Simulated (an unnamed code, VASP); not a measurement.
# LiBr in two plane-wave programs, part 2 of 2

Aim: how closely do two programs agree when they are given the same cell, functional and k mesh? The cell is taken from a series of VASP runs on this material, whose earlier steps may have relaxed, scaled or displaced it; both programs get it as it stands.

VASP 6.6.1 and the unnamed code.

So far. Step 2 (VASP: band structure, HSE06, spin-orbit coupling): The k-mesh is coarse for exact exchange; levels may shift by about 0.1 eV on a finer one.

## 3. The unnamed code: band structure, HSE06, spin-orbit coupling

Level of this step: the unnamed code beside VASP: Kohn-Sham DFT, plane waves, HSE06, spin-orbit coupling (unnamed code).

The unnamed code runs on its fully relativistic PAW (standard-fr) files.

The same cell, functional, mesh and smearing now go to the unnamed code, which takes its cutoff from its data sets.

File input.yaml:

```yaml
crystal:
  lattice:
    - [0.0, 2.75065, 2.75065]
    - [2.75065, 0.0, 2.75065]
    - [2.75065, 2.75065, 0.0]
  atoms:
    - { symbol: Br, position: [0.5, 0.5, 0.5] }
    - { symbol: Li, position: [0.0, 0.0, 0.0] }
hamiltonian:
  xc: { exchange: pbe, correlation: pbe, exx: { coeff: 0.25, omega: 0.2 } }
  pseudopotentials: { kind: paw_fr }
magnetization:
  noncollinear: true
  spin_orbit: true
kpoints:
  mp_grid: { grid: [5, 5, 5] }
  band_path:
    path:
      - [0.0, 0.0, 0.0]
      - [0.5, 0.0, 0.5]
      - [0.5, 0.22222, 0.72222]
      - [0.40278, 0.34722, 0.75]
      - [0.125, 0.125, 0.25]
      - [0.27778, 0.27778, 0.27778]
      - [0.55556, 0.38889, 0.55556]
      - [0.58333, 0.25, 0.66667]
      - [0.5, 0.30556, 0.69444]
      - [0.48611, 0.48611, 0.52778]
      - [0.625, 0.25, 0.625]
      - [0.5, 0.0, 0.5]
    npoints: 1
scf:
  occupations: { method: gaussian, width: 0.03 }
  n_extra_bands: 14
output:
  forces: true
  stress: true
  eigenvalues: true
  write_density: true
  write_potential: true
  elf: true
  volumetric_format: npy
```

Run with:

```sh
dft run input.yaml --threads 4 --pin off --max-ram 9216MiB --backend cpu --events-out ev --progress --plain --runs-dir out
```

Numbers of over 12 decimals in the logs are rounded to 6 here.

Output:

```text
Warning: output.stress: scf.convergence.dr2_threshold = 1e-7 eV (the SCF's general default) is looser than the 2e-10 eV advised for a printed stress (1e-10 eV for each atom of the cell: 2). What an SCF threshold leaves in a stress goes as its square root, and in the free energy as the threshold itself, and one threshold admits the most on a small cell: [figures from the program's tests cut] Set scf.convergence.dr2_threshold to 2e-10 eV or tighter. The threshold is an SCF's pass mark: one that does not reach it within its budget of iterations ends unconverged, or closes short of it on a stop that the run arms, and scf.convergence.dr2_threshold's page says what that costs each kind of run
Warning: output.stress: scf.exx.energy_threshold = 1e-6 eV is looser than the 2e-8 eV advised for a stress under a hybrid functional (1e-8 eV for each atom of the cell: 2). Every SCF of the exchange loop can meet its threshold on dr2 while the loop round them stops early: no threshold on dr2 bounds what that leaves in the stress. Set scf.exx.energy_threshold to 2e-8 eV or tighter. The threshold is the loop's pass mark: a loop that does not reach it within its budget of cycles ends unconverged, and scf.exx.energy_threshold's page has the law
scf.n_extra_bands = 14 over 10 filled bands (N_el = 10.0): the run solves 24 bands
Engine: dft, aarch64-unknown-linux-gnu
Pseudopotentials: kind: paw_fr
Pseudopotential: Br, paw_fr, valence charge 7, recommended cutoff 420 eV (normal), Br.paw#standard-fr
Pseudopotential: Li, paw_fr, valence charge 3, recommended cutoff 420 eV (normal), Li.paw#standard-fr
Functional definition: unnamed
  parameter a_1 = 0.25
  parameter omega_1 = 0.2/angstrom
  exchange = pbe_x + (-a_1)*pbe_x_sr(omega_1) + a_1*exact_x_sr(omega_1)
  correlation = pbe_c
non-collinear run that drives no moment, with spin-orbit: no starting moment large enough to seed its density (crystal.atoms[].spin), no starting occupations that ask for one, no magnetisation constraint and no magnetic field, so the semilocal B_xc is pinned to zero
Crystal: 2 atoms, lattice volume = 41.623 Å³
Basis set: ecut = 420 eV, 869 PW (Γ), exchange–correlation on 54×54×54 points (8 copies of the dense FFT grid, shifted against one another)
Bands: 24, of which v1, the nominal top of the filled ones, is band 10 counted from 1 (9 counted from 0)
Symmetry: 48 space group operations + 48 with time reversal
Magnetic group: BNS 225.117 (UNI 1619), of the structure as read, at distance tolerance 3.5e-5 Å
k-points: 10 of 125
Projection manifold: j_resolved (fully-relativistic pseudo-atomic orbitals)
Non-local potential: Br, projectors of the file, l = 0: 2, l = 1: 4, l = 2: 4
Non-local potential: Li, projectors of the file, l = 0: 3, l = 1: 4, l = 2: 2
PAW form: soft (Blöchl's): semilocal exchange-correlation on the pseudo side does not see the compensation charge
PAW frozen core: Br, regenerated for the run's functional, and the local potential with it (the file was generated under x = pbe(κ = 0.804, μ = 0.219515), c = pbe(β = 0.066725))
PAW one-centre angular grid: Br, 110 points (default); XC on 64 Gauss nodes
PAW one-centre angular grid: Li, 110 points (default); XC on 96 Gauss nodes
Initial density: superposition of atomic densities (chi_scale 0.1, normalization cell, long waves kept (reshape's long-wave potential 0.00 eV rms))
Initial wavefunctions: pseudopotential atomic-orbital guess
Functional: x = pbe(κ = 0.804, μ = 0.219515), c = pbe(β = 0.066725), warm-up for x = pbe(κ = 0.804, μ = 0.219515) + 0.25 (exact − pbe) at short range (hse, ω = 0.2 Å⁻¹), c = pbe(β = 0.066725)
SCF iter   1: F=—  HF=-2991.341004 eV  |F-HF|=—  |Δ(HF+E_count)|=         —  Δρ=2.26e-2  dr2=1.66e-1  dr2_m=0.00e0 (ungated)  ethr=1.00e-1  |M|=0.00e0 ∫|m|=0.00e0 μB  |m|>n=0.0e0 m-floor=0.0e0 τ_xc=0.0e0  β_m=0.30  ⟨swp⟩=5.9  Hψ=912  notcnv=0
preconditioner: auto → none  [insulator: Δε(μ)=4.383 eV  Ē_g=15.039 eV  σ=0.030 eV  W_gap=1.00  n_scr=8 (ndim 8)  ℏωp=16.3 eV  f_vac=0.000  D(μ)=0.00/eV (n_scr^D=0)]
SCF iter   2: F=—  HF=-2991.316641 eV  |F-HF|=—  |Δ(HF+E_count)|=   2.44e-2  Δρ=1.52e-2  dr2=7.00e-2  dr2_m=0.00e0 (ungated)  ethr=1.66e-3  |M|=0.00e0 ∫|m|=0.00e0 μB  |m|>n=0.0e0 m-floor=0.0e0 τ_xc=0.0e0  β_m=0.56  ⟨swp⟩=3.6  Hψ=560  notcnv=0  defer=2
iter 3 solved again at ethr=7.95e-6 eV; its pass at ethr=7.00e-4 eV (dr2=7.95e-4 eV) is discarded
SCF iter   3: F=-2991.309173 eV  HF=-2991.308418 eV  |F-HF|=7.55e-4  |Δ(HF+E_count)|=   8.22e-3  Δρ=1.68e-3  dr2=8.00e-4  dr2_m=0.00e0 (ungated)  ethr=7.95e-6  |M|=0.00e0 ∫|m|=0.00e0 μB  |m|>n=0.0e0 m-floor=0.0e0 τ_xc=0.0e0  ⟨swp⟩=2.7  Hψ=1068  notcnv=0  defer=2
SCF 1 stopped early in 3 iterations: F = -2991.309173 eV  dr2 = 8.00e-4
  greatest PAW one-centre occupation: 1.000 electrons in one spin orbital (limit 2), on the Li atom at site 1 (counted from 0), in its partial waves of l = 0
Projection manifold: j_resolved (fully-relativistic pseudo-atomic orbitals)
Initial density: handed on by an earlier stage of this run
Initial wavefunctions: those handed on with the density
Functional: x = pbe(κ = 0.804, μ = 0.219515) + 0.25 (exact − pbe) at short range (hse, ω = 0.2 Å⁻¹), c = pbe(β = 0.066725)
Exchange kernel: α = 0.2500, screened, ω = 0.2000 Å⁻¹, Wigner–Seitz truncation, v(0) = 1124.9014 eV·Å³, q-mesh 5×5×5, nearest image of the exchange supercell L = 19.45 Å, pair-density grid 15×15×15, without the augmentation charges, whose exchange is taken in its separable form by FFT convolution over the k-point mesh (sized by the pseudopotential files, 24×24×24 at the most), smooth part of the exact exchange by density-matrix convolution
Frozen-core exchange: fock
SCF iter   1: F=—  HF=-2992.318569 eV  |F-HF|=—  |Δ(HF+E_count)|=         —  Δρ=4.22e-3  dr2=5.24e-3  dr2_m=0.00e0 (ungated)  ethr=8.00e-5  |M|=0.00e0 ∫|m|=0.00e0 μB  |m|>n=0.0e0 m-floor=0.0e0 τ_xc=0.0e0  β_m=0.30  ⟨swp⟩=4.9  Hψ=950  notcnv=0
preconditioner: auto → none  [insulator: Δε(μ)=5.938 eV  Ē_g=17.095 eV  σ=0.030 eV  W_gap=1.00  n_scr=8 (ndim 8)  ℏωp=16.3 eV  f_vac=0.000  D(μ)=0.00/eV (n_scr^D=0)]
SCF iter   2: F=—  HF=-2992.318523 eV  |F-HF|=—  |Δ(HF+E_count)|=   4.66e-5  Δρ=2.86e-3  dr2=2.62e-3  dr2_m=0.00e0 (ungated)  ethr=4.77e-5  |M|=0.00e0 ∫|m|=0.00e0 μB  |m|>n=0.0e0 m-floor=0.0e0 τ_xc=0.0e0  β_m=0.60  ⟨swp⟩=2.0  Hψ=340  notcnv=0
SCF iter   3: F=—  HF=-2992.318635 eV  |F-HF|=—  |Δ(HF+E_count)|=   1.13e-4  Δρ=1.26e-4  dr2=1.67e-4  dr2_m=0.00e0 (ungated)  ethr=2.15e-5  |M|=0.00e0 ∫|m|=0.00e0 μB  |m|>n=0.0e0 m-floor=0.0e0 τ_xc=0.0e0  β_m=0.66  ⟨swp⟩=2.3  Hψ=486  notcnv=0
SCF iter   4: F=—  HF=-2992.320134 eV  |F-HF|=—  |Δ(HF+E_count)|=   1.50e-3  Δρ=2.20e-4  dr2=3.44e-5  dr2_m=0.00e0 (ungated)  ethr=6.87e-8  |M|=0.00e0 ∫|m|=0.00e0 μB  |m|>n=0.0e0 m-floor=0.0e0 τ_xc=0.0e0  β_m=0.66  ⟨swp⟩=4.0  Hψ=542  notcnv=0
SCF iter   5: F=-2992.320128 eV  HF=-2992.320127 eV  |F-HF|=1.13e-7  |Δ(HF+E_count)|=   6.41e-6  Δρ=4.37e-5  dr2=1.56e-6  dr2_m=0.00e0 (ungated)  ethr=6.87e-8  |M|=0.00e0 ∫|m|=0.00e0 μB  |m|>n=0.0e0 m-floor=0.0e0 τ_xc=0.0e0  ⟨swp⟩=3.0  Hψ=422  notcnv=0
SCF 2 stopped early in 5 iterations: F = -2992.320128 eV  dr2 = 1.56e-6
  greatest PAW one-centre occupation: 0.999 electrons in one spin orbital (limit 2), on the Li atom at site 1 (counted from 0), in its partial waves of l = 0
hybrid outer 1: dexx = +1.905e-3 eV, tail = 9.78e-6 eV
Projection manifold: j_resolved (fully-relativistic pseudo-atomic orbitals)
Exchange kernel: α = 0.2500, screened, ω = 0.2000 Å⁻¹, Wigner–Seitz truncation, v(0) = 1124.9014 eV·Å³, q-mesh 5×5×5, nearest image of the exchange supercell L = 19.45 Å, pair-density grid 15×15×15, without the augmentation charges, whose exchange is taken in its separable form by FFT convolution over the k-point mesh (sized by the pseudopotential files, 24×24×24 at the most), smooth part of the exact exchange by density-matrix convolution
Frozen-core exchange: fock
SCF iter   1: F=—  HF=-2992.320383 eV  |F-HF|=—  |Δ(HF+E_count)|=         —  Δρ=4.40e-5  dr2=6.63e-7  dr2_m=0.00e0 (ungated)  ethr=4.89e-7  |M|=0.00e0 ∫|m|=0.00e0 μB  |m|>n=0.0e0 m-floor=0.0e0 τ_xc=0.0e0  β_m=0.30  ⟨swp⟩=4.5  Hψ=748  notcnv=0
preconditioner: auto → none  [insulator: Δε(μ)=5.989 eV  Ē_g=17.102 eV  σ=0.030 eV  W_gap=1.00  n_scr=8 (ndim 8)  ℏωp=16.3 eV  f_vac=0.000  D(μ)=0.00/eV (n_scr^D=0)]
SCF iter   2: F=—  HF=-2992.320382 eV  |F-HF|=—  |Δ(HF+E_count)|=   1.73e-7  Δρ=1.10e-5  dr2=3.49e-8  dr2_m=0.00e0 (ungated)  ethr=5.87e-9  |M|=0.00e0 ∫|m|=0.00e0 μB  |m|>n=0.0e0 m-floor=0.0e0 τ_xc=0.0e0  β_m=0.54  ⟨swp⟩=3.0  Hψ=388  notcnv=0
SCF iter   3: F=-2992.320383 eV  HF=-2992.320383 eV  |F-HF|=6.90e-9  |Δ(HF+E_count)|=   1.74e-7  Δρ=3.75e-6  dr2=9.80e-9  dr2_m=0.00e0 (ungated)  ethr=1.30e-10  |M|=0.00e0 ∫|m|=0.00e0 μB  |m|>n=0.0e0 m-floor=0.0e0 τ_xc=0.0e0  ⟨swp⟩=3.9  Hψ=496  notcnv=0  defer=4
SCF 3 converged in 3 iterations: F = -2992.320383 eV  dr2 = 9.80e-9
  Residual-converged pass: ⟨swp⟩=2.4  Hψ=354  notcnv=0  max |occ|·‖R‖ = 2.0e-6 eV (tolerance 2.4e-6 eV)  dr2=9.75e-9  dr2_m=0.00e0 (ungated)  dr2_onsite=2.66e-9  max |Δocc| = 0.0e0
hybrid outer 2: dexx = +2.537e-7 eV, tail = 2.83e-8 eV, Δε = 2.00e-3 eV (about 9.87e-5 eV left of the loop's levels)
NSCF: frozen V_eff on 12 k-points
hybrid SCF converged: 2 outer / 8 inner (+3 warm-up), last move |dexx| = 2.54e-7 eV, tail = 2.83e-8 eV
Magnetization: |M| = 0.0000 μB,  M = (+0.0000, +0.0000, +0.0000) μB
Absolute magnetization: 0.0000 μB (∫|m|)
  site 0: m = (+0.0000, +0.0000, +0.0000) μB, |m| = 0.0000 μB  (R = 1.13 Å)
  site 1: m = (+0.0000, +0.0000, +0.0000) μB, |m| = 0.0000 μB  (R = 1.13 Å)
Free energy (F): -2992.320383 eV
Frozen-core exchange: fock
Harris-Foulkes:  -2992.320383 eV  (|F-HF|=6.90e-9)
Internal energy: -2992.320383 eV  (E = F + TS)
E sigma→0 (E₀):  -2992.320383 eV
Fermi energy:    4.391105 eV
--- Per-component energies (eV) ---
  E_band       = -119.087757
  E_kinetic    = 155.442421
  E_local      = -311.625706  (includes V_loc(G=0)·N_el)
  E_nonlocal   = 36.774286
  E_hartree    = 80.117539
  E_xc         = -217.476092
  E_vxc        = -95.063132  (∫ρ·V_xc dr)
  E_exx        = -24.866439  (= α·E_x^exact, valence–valence)
  E_paw        = -2302.400248  (= ΣΔE_a)
  E_vpaw       = -15.116813  (= ΣTr[D̂ρ^β])
  E_aug_tail   = 0.000004  (compensation charges beyond the density's cutoff)
  E_ewald      = -407.925104
  E_core_change = -0.361042  (= ΣΔE_core)
  E_smearing   = -0.000000  (= −TS)
  E_closure    = -0.000000  (closes the sum)
  Σ components = -2992.320383   (vs F -2992.320383, Δ=0.00e0)
--- Forces (eV/Å), atoms counted from 1 ---
  atom   1  Br     0.00000000     0.00000000     0.00000000
  atom   2  Li     0.00000000    -0.00000000     0.00000000
  max |Σ_I F_I| component: 3.58e-30 eV/Å
--- Stress (GPa, compression-positive) ---
       -0.363692       0.000000       0.000000
        0.000000      -0.363692       0.000000
       -0.000000       0.000000      -0.363692
  P = ⅓ Tr σ = -0.3637 GPa (-3.637 kbar)
--- Band table (eV; the first three rows and the last of 10) ---
  k-point 0: bands = [... 6 lower, 1.3965, 1.3965, 1.3965, 1.3965, 7.3856, 7.3856, 13.0401, 13.0401, ... 10 higher]
  k-point 1: bands = [... 6 lower, 0.9570, 0.9570, 1.2871, 1.2871, 8.3373, 8.3373, 12.0744, 12.0744, ... 10 higher]
  k-point 2: bands = [... 6 lower, 0.7665, 0.7665, 1.1264, 1.1264, 8.1477, 8.1477, 10.8162, 10.8162, ... 10 higher]
  k-point 9: bands = [... 6 lower, -0.6698, -0.6698, 0.2516, 0.2516, 10.1780, 10.1780, 10.8609, 10.8609, ... 10 higher]
```

Run time: 60 s. Hardware: 4 threads of Arm Neoverse V2, shared host; peak memory 0.92 GiB.

Reading the cycles: dr2 is the Hartree energy of the density residual (eV), the measure of convergence; HF is the Harris–Foulkes estimate of the energy, which meets the free energy F at convergence.

## 4. Comparison

Known differences besides the potentials themselves: spin-orbit coupling enters by fully relativistic files in the unnamed code and inside the spheres in VASP; exact exchange at q = 0 is treated differently, which shows on coarse meshes; VASP keeps PBE cores, the unnamed code makes them for the functional; the cutoff is 420 eV in the unnamed code and 580 eV in VASP; VASP takes a coarser grid for exact exchange (PRECFOCK = Fast). Total energies have different zeros and are not compared.

The two programs side by side:

| quantity | unnamed code | VASP | difference |
| --- | --- | --- | --- |
| gap over the path points (eV) | 5.989 | 5.987 | +0.002 |

Levels at points of the path, from each program's valence-band top (eV; 6 filled, then empty):

| k (reciprocal lattice) | unnamed code | VASP |
| --- | --- | --- |
| 0.000 0.000 0.000 | -0.58 -0.58 0.00 0.00 0.00 0.00 5.99 5.99 11.64 11.64 11.64 11.64 | -0.57 -0.57 0.00 0.00 0.00 0.00 5.99 5.99 11.64 11.64 11.64 11.64 |
| 0.500 0.000 0.500 | -3.32 -3.32 -1.56 -1.56 -1.26 -1.26 7.27 7.27 8.08 8.08 12.94 12.94 | -3.31 -3.31 -1.55 -1.55 -1.26 -1.26 7.30 7.30 8.09 8.09 12.94 12.94 |
| 0.500 0.222 0.722 | -2.72 -2.72 -2.29 -2.29 -1.38 -1.38 8.90 8.90 10.02 10.02 10.16 10.16 | -2.71 -2.71 -2.28 -2.28 -1.38 -1.38 8.93 8.93 10.02 10.02 10.17 10.17 |
| 0.403 0.347 0.750 | -2.89 -2.89 -2.17 -2.17 -1.13 -1.13 7.80 7.80 9.84 9.84 11.32 11.32 | -2.88 -2.88 -2.17 -2.17 -1.12 -1.12 7.82 7.82 9.85 9.85 11.32 11.32 |
| 0.125 0.125 0.250 | -1.46 -1.46 -0.65 -0.65 -0.13 -0.13 7.19 7.19 10.30 10.30 10.78 10.78 | -1.45 -1.45 -0.64 -0.64 -0.12 -0.12 7.18 7.18 10.30 10.30 10.78 10.78 |
| 0.278 0.278 0.278 | -2.26 -2.26 -0.53 -0.53 -0.18 -0.18 7.02 7.02 10.14 10.14 10.14 10.14 | -2.25 -2.25 -0.53 -0.53 -0.18 -0.18 7.02 7.02 10.14 10.14 10.14 10.14 |
| 0.556 0.389 0.556 | -3.14 -3.14 -1.31 -1.31 -0.64 -0.64 7.58 7.58 9.19 9.19 9.89 9.89 | -3.13 -3.13 -1.30 -1.30 -0.63 -0.63 7.58 7.58 9.20 9.20 9.89 9.89 |
| 0.583 0.250 0.667 | -2.87 -2.87 -2.19 -2.19 -1.17 -1.17 7.94 7.94 9.86 9.86 11.10 11.10 | -2.86 -2.86 -2.18 -2.18 -1.17 -1.17 7.96 7.96 9.87 9.87 11.10 11.10 |
| 0.500 0.306 0.694 | -2.71 -2.71 -2.27 -2.27 -1.21 -1.21 9.03 9.03 9.20 9.20 10.86 10.86 | -2.71 -2.71 -2.26 -2.26 -1.21 -1.21 9.05 9.05 9.20 9.20 10.86 10.86 |
| 0.486 0.486 0.528 | -3.31 -3.31 -0.69 -0.69 -0.33 -0.33 6.72 6.72 9.21 9.21 9.28 9.28 | -3.31 -3.31 -0.69 -0.69 -0.33 -0.33 6.72 6.72 9.22 9.22 9.28 9.28 |

Among the levels compared at these points, filled levels agree within 10 meV and empty ones within 26 meV.

## 5. Outcome

| Quantity | Value |
| --- | --- |
| difference in gap over the path points (band structure, HSE06, spin-orbit coupling) | 0.0019 eV |

The difference in gap over the path points is 0.0019 eV (band structure, HSE06, spin-orbit coupling), within the 0.08 eV picked in this series as the mark of a large difference. How closely two codes agree says nothing of how well the functional describes the real material.

[Lines on the potential files, build, host, timing and source positions are cut from VASP's logs without a mark.]

[Logs are printed without paths, hosts, clocks, repeated set-up lines and the standing remarks that a program may print on its own settings, such as how far it seeks lower states.]

[Hosts, paths, dates, database ids (printed as entryN), source tags and the programs' standing remarks are cut or masked in the printed files.]
